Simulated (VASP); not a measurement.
# MnF2 (P4_2/mnm) in VASP: single point with PBE

Aim: the single point of MnF2 with PBE.

Everything below comes from runs of VASP 6.6.1. Logs are shortened: lines on timing, memory, paths and dates and some standing lists are left out, and cuts for length are marked.

## 1. The cell of the first run

It takes space group P4_2/mnm (No. 136, tetragonal). The conventional cell has a = 4.936 Å, b = 4.936 Å, c = 3.321 Å, α = 90.00°, β = 90.00°, γ = 90.00°. Mn (site symmetry mmm) has 6 F at 2.12 to 2.15 Å within 2.8 Å. Within 2.8 Å of F (site symmetry m2m) lie 3 Mn at 2.12 to 2.15 Å and 1 F at 2.74 Å.

## 2. Single point, PBE, collinear spin, antiferromagnetic start

The input, INCAR:

```
PREC     = Accurate       # precision mode
ENCUT    = 520            # plane-wave cutoff, eV
EDIFF    = 1E-6           # SCF threshold, eV
ISMEAR   = 0              # smearing method
SIGMA    = 0.02           # smearing width, eV
LREAL    = False          # projectors in reciprocal space
LASPH    = True           # aspherical terms in the spheres
NELM     = 150            # most SCF steps
ALGO     = Normal         # electronic algorithm
ISIF     = 2              # what is computed and relaxed
LWAVE    = False          # write WAVECAR
LCHARG   = False          # write CHGCAR
ISPIN    = 2              # spin polarisation
MAGMOM   = 4 -4 0 0 0 0   # initial moments
LORBIT   = 11             # projections on sites
LMAXMIX  = 4              # l up to which the mixer works
GGA      = PE             # functional
NBANDS   = 40             # bands
```

The input, KPOINTS:

```
Automatic mesh
0
Gamma
  4 4 6
```

The input, POSCAR:

```
MnF2
1.0
    4.9360033695      0.0000000090      0.0000000000
    0.0000000090      4.9360033695      0.0000000000
    0.0000000000      0.0000000000      3.3209023568
Mn F
2 4
Direct
    0.0000000000      0.0000000000      0.0000000000
    0.5000000000      0.5000000000      0.5000000000
    0.3034934441      0.3034934441      0.0000000000
    0.1965065480      0.8034934520      0.5000000000
    0.6965065559      0.6965065559      0.0000000000
    0.8034934520      0.1965065480      0.5000000000
```

Potentials or basis: VASP PAW PBE potentials, release 64 (Mn_pv, F).

On the command line:

```sh
cat potpaw_PBE.64/Mn_pv/POTCAR potpaw_PBE.64/F/POTCAR > POTCAR
mpirun -np 1 vasp_std > vasp.out
```

OUTCAR:

```text
PREC = Accurate
   ENCUT = 520
   EDIFF = 1E-6
   ISMEAR = 0
   LREAL = False
   LASPH = True
   NELM = 150
   ISIF = 2
   ISPIN = 2
   LORBIT = 11
   GGA = PE

 ion  position               nearest neighbor table
   1  0.000  0.000  0.000-   3 2.12   5 2.12   4 2.15   6 2.15   4 2.15   6 2.15
   2  0.500  0.500  0.500-   4 2.12   6 2.12   5 2.15   3 2.15   3 2.15   5 2.15
   3  0.303  0.303  0.000-   1 2.12   2 2.15   2 2.15
   4  0.197  0.803  0.500-   2 2.12   1 2.15   1 2.15
   5  0.697  0.697  0.000-   1 2.12   2 2.15   2 2.15
   6  0.803  0.197  0.500-   2 2.12   1 2.15   1 2.15

  LATTYP: Found a simple tetragonal cell.
 ALAT       =     4.9360033695
 C/A-ratio  =     0.6727917524

  Lattice vectors:

 A1 = (   4.9360033695,   0.0000000090,   0.0000000000)
 A2 = (   0.0000000090,   4.9360033695,   0.0000000000)
 A3 = (   0.0000000000,   0.0000000000,   3.3209023568)

Analysis of symmetry for initial positions (statically):
=====================================================================
 Subroutine PRICEL returns:
 Original cell was already a primitive cell.

 Routine SETGRP: Setting up the symmetry group for a
 simple tetragonal supercell.

 Subroutine GETGRP returns: Found 16 space group operations
 (whereof  8 operations were pure point group operations)
 out of a pool of 16 trial point group operations.

The static configuration has the point symmetry D_2h.
 The point group associated with its full space group is D_4h.

Analysis of symmetry for dynamics (positions and initial velocities):
=====================================================================
 Subroutine PRICEL returns:
 Original cell was already a primitive cell.

 Routine SETGRP: Setting up the symmetry group for a
 simple tetragonal supercell.

 Subroutine GETGRP returns: Found 16 space group operations
 (whereof  8 operations were pure point group operations)
 out of a pool of 16 trial point group operations.

The dynamic configuration has the point symmetry D_2h.
 The point group associated with its full space group is D_4h.

Analysis of structural, dynamic, and magnetic symmetry:
=====================================================================
 Subroutine PRICEL returns:
 Original cell was already a primitive cell.

 Routine SETGRP: Setting up the symmetry group for a
 simple tetragonal supercell.

 Subroutine GETGRP returns: Found 16 space group operations
 (whereof  8 operations were pure point group operations)
 out of a pool of 16 trial point group operations.

The overall configuration has the point symmetry D_2h.
 The point group associated with its full space group is D_4h.

 Subroutine INISYM returns: Found 16 space group operations
 (whereof  8 operations are pure point group operations),
 and found     1 'primitive' translations

----------------------------------------------------------------------------------------

                                     Primitive cell

  volume of cell :      80.9109

  direct lattice vectors                    reciprocal lattice vectors
     4.936003369  0.000000009  0.000000000     0.202593055 -0.000000000  0.000000000
     0.000000009  4.936003369  0.000000000    -0.000000000  0.202593055  0.000000000
     0.000000000  0.000000000  3.320902357     0.000000000  0.000000000  0.301122976

  length of vectors
     4.936003369  4.936003369  3.320902357     0.202593055  0.202593055  0.301122976

  position of ions in fractional coordinates (direct lattice)
     0.000000000  0.000000000  0.000000000
     0.500000000  0.500000000  0.500000000
     0.303493444  0.303493444  0.000000000
     0.196506548  0.803493452  0.500000000
     0.696506556  0.696506556  0.000000000
     0.803493452  0.196506548  0.500000000

  ion indices of the primitive-cell ions
   primitive index   ion index
                 1           1
                 2           2
                 3           3
                 4           4
                 5           5
                 6           6

[... 32 lines left out ...]
  0.500000  0.250000  0.000000      4.000000
  0.500000  0.500000  0.000000      1.000000
[... 16 lines left out ...]
  0.500000  0.250000  0.500000      4.000000
  0.500000  0.500000  0.500000      1.000000
   k-points           NKPTS =     24   k-points in BZ     NKDIM =     24   number of bands    NBANDS=     40
   number of dos      NEDOS =    301   number of ions     NIONS =      6
   total plane-waves  NPLWV =  44800
   dimension x,y,z NGX =    40 NGY =   40 NGZ =   28
   dimension x,y,z NGXF=    80 NGYF=   80 NGZF=   56
   ions per type =               2   4
   NGX,Y,Z   is equivalent  to a cutoff of  13.47, 13.47, 14.02 a.u.
   NGXF,Y,Z  is equivalent  to a cutoff of  26.94, 26.94, 28.03 a.u.
 SYSTEM =  unknown system
   PREC   = accura    normal or accurate (medium, high low for compatibility)
   ISTART =      0    job   : 0-new  1-cont  2-samecut
   ICHARG =      2    charge: 1-file 2-atom 10-const
   ISPIN  =      2    spin polarized calculation?
   LNONCOLLINEAR =      F non collinear calculations
   LSORBIT =      F    spin-orbit coupling
   LASPH  =      T    aspherical Exc in radial PAW
   ENCUT  =  520.0 eV  38.22 Ry    6.18 a.u.   9.18  9.18  6.17*2*pi/ulx,y,z
   NELM   =    150;   NELMIN=  2; NELMDL= -5     # of ELM steps
   EDIFF  = 0.1E-05   stopping-criterion for ELM
   LREAL  =      F    real-space projection
   EDIFFG = 0.1E-04   stopping-criterion for IOM
   NSW    =      0    number of steps for IOM
   IBRION =     -1    ionic relax: 0-MD 1-quasi-New 2-CG
   NFREE  =      0    steps in history (QN), initial steepest desc. (CG)
   ISIF   =      2    stress and relaxation
   ISYM   =      2    0-nonsym 1-usesym 2-fastsym
   POTIM  = 0.5000    time-step for ionic-motion
   TEBEG  =    0.0;   TEEND  =   0.0 temperature during run
   PSTRESS=    0.0 pullay stress
   NELECT =      54.0000    total number of electrons
   NUPDOWN=      -1.0000    fix difference up-down
   EMIN   =  10.00;   EMAX   =-10.00  energy-range for DOS
   EFERMI =   0.00;   METHOD = LEGACY
   ISMEAR =     0;   SIGMA  =   0.02  broadening in eV -4-tet -1-fermi 0-gaus
   EFERMI_NEDOS =   21; number of points for ismear=-14 and -15
   IALGO  =     38    algorithm
   IMIX   =      4    mixing-type and parameters
     AMIX     =   0.40;   BMIX     =  1.00
     AMIX_MAG =   1.60;   BMIX_MAG =  1.00
  volume/ion in A,a.u.               =      13.49        91.00
  Fermi-wavevector in a.u.,A,eV,Ry     =   1.430662  2.703559 27.848325  2.046794
  Thomas-Fermi vector in A             =   2.550483
   LORBIT       =     11    0 simple, 1 ext, 2 COOP (PROOUT), +10 PAW based schemes
   GGA     = PE    functional components
   LHFCALC =     F    Hartree Fock is set to
   AEXX    =    0.0000 exact exchange contribution
   IVDW    =     0    specifies the selected vdW correction
   LEPSILON=     F    determine dielectric tensor
   LRPA    =     F    only Hartree local field effects (RPA)
 spin polarized calculation
 Gauss-broadening in eV      SIGMA  =   0.02
  energy-cutoff  :      520.00
  volume of cell :       80.91
 maximum number of plane-waves:      2208
 NGX is ok and might be reduce to    40
   NGX = 19   NGY = 19   NGZ = 13

 number of electron      54.0000000 magnetization       0.0000000

 number of electron      54.0000026 magnetization      -0.0000000

 Free energy of the ion-electron system (eV)
  ---------------------------------------------------
  ext. energy  EPLUGINS =         0.00000000
  ---------------------------------------------------
  free energy    TOTEN  =       -39.44306037 eV

  energy without entropy =      -39.44306037  energy(sigma->0) =      -39.44306037

 E-fermi :   2.5119     XC(G=0):  -9.6095

 val. band max:        2.3688662775   @ k =   0.5000   0.0000   0.0000
 cond. band min:       4.6308218696   @ k =   0.0000   0.0000   0.0000
 fundamental gap:      2.2619555921
 Fermi energy:         2.5118582638

 spin component 1

 k-point     1 :       0.0000    0.0000    0.0000
  band No.  band energies     occupation
      1     -47.0568      1.00000
      2     -46.9957      1.00000
      3     -46.9913      1.00000
      4     -42.1243      1.00000
      5     -42.0675      1.00000
      6     -42.0630      1.00000
[... 997 lines left out ...]
     38      12.2588      0.00000
     39      12.3189      0.00000
 Fermi energy:         2.5118582638

 spin component 2

 k-point     1 :       0.0000    0.0000    0.0000
  band No.  band energies     occupation
      1     -47.0568      1.00000
      2     -46.9957      1.00000
      3     -46.9913      1.00000
      4     -42.1243      1.00000
      5     -42.0675      1.00000
      6     -42.0630      1.00000
[... 997 lines left out ...]
     38      12.2588      0.00000
     39      12.3189      0.00000
 [bands above 39 left out]

------------------------ aborting loop because EDIFF is reached ----------------------------------------

  FORCE on cell =-STRESS in cart. coord.  units (eV):
  Direction    XX          YY          ZZ          XY          YZ          ZX
  --------------------------------------------------------------------------------------
  -------------------------------------------------------------------------------------
  Total       -0.0238089     -0.0238089     -0.0034336     -0.0000000      0.0000000      0.0000000
  in kB       -0.4714583     -0.4714583     -0.0679904     -0.0000000      0.0000000      0.0000000
  external PRESSURE =      -0.3369690 kB  Pullay stress =       0.0000000 kB

 VOLUME and BASIS-vectors are now :
 -----------------------------------------------------------------------------
  energy-cutoff  :      520.00
  volume of cell :       80.91
      direct lattice vectors                 reciprocal lattice vectors
     4.936003369  0.000000009  0.000000000     0.202593055 -0.000000000  0.000000000
     0.000000009  4.936003369  0.000000000    -0.000000000  0.202593055  0.000000000
     0.000000000  0.000000000  3.320902357     0.000000000  0.000000000  0.301122976

 POSITION                                       TOTAL-FORCE (eV/Angst)
 -----------------------------------------------------------------------------------
      0.00000      0.00000      0.00000        -0.000000     -0.000000      0.000000
      2.46800      2.46800      1.66045        -0.000000     -0.000000      0.000000
      1.49804      1.49804      0.00000        -0.000309     -0.000309     -0.000000
      0.96996      3.96605      1.66045         0.000309     -0.000309      0.000000
      3.43796      3.43796      0.00000         0.000309      0.000309      0.000000
      3.96605      0.96996      1.66045        -0.000309      0.000309      0.000000
 -----------------------------------------------------------------------------------
    total drift:                                0.000000      0.000000     -0.000000

  FREE ENERGIE OF THE ION-ELECTRON SYSTEM (eV)
  ---------------------------------------------------
  free  energy   TOTEN  =       -39.4430603740 eV

  energy  without entropy=      -39.4430603740  energy(sigma->0) =      -39.44306037

 total charge

# of ion       s       p       d       tot
------------------------------------------
    1        0.157   6.135   4.947  11.239
    2        0.157   6.135   4.947  11.239
    3        1.735   4.358   0.000   6.093
    4        1.735   4.358   0.000   6.093
    5        1.735   4.358   0.000   6.093
    6        1.735   4.358   0.000   6.093
--------------------------------------------------
tot          7.252  29.703   9.894  46.850

 magnetization (x)

# of ion       s       p       d       tot
------------------------------------------
    1        0.017   0.015   4.512   4.545
    2       -0.017  -0.015  -4.512  -4.545
    3       -0.002  -0.024   0.000  -0.027
    4        0.002   0.024   0.000   0.027
    5       -0.002  -0.024   0.000  -0.027
    6        0.002   0.024   0.000   0.027
--------------------------------------------------
tot          0.000   0.000   0.000   0.000
```

It took 2 min on 1 thread of Intel Xeon Platinum 8375C at 2.90GHz (Ice Lake), shared host; peak memory 0.29 GiB.

Results:

```
Free energy                                           : -39.4431 eV
Pressure                                              : 0.0 GPa
Band gap on the k mesh                                : 2.26 eV (least direct gap 2.32 eV)
Net moment                                            : 0.00 μB per cell
Site moments                                          : Mn +4.54, -4.54; F -0.03, +0.03 (each value once) μB
Valence electrons inside the program's atomic spheres : Mn 11.24; F 6.09
```
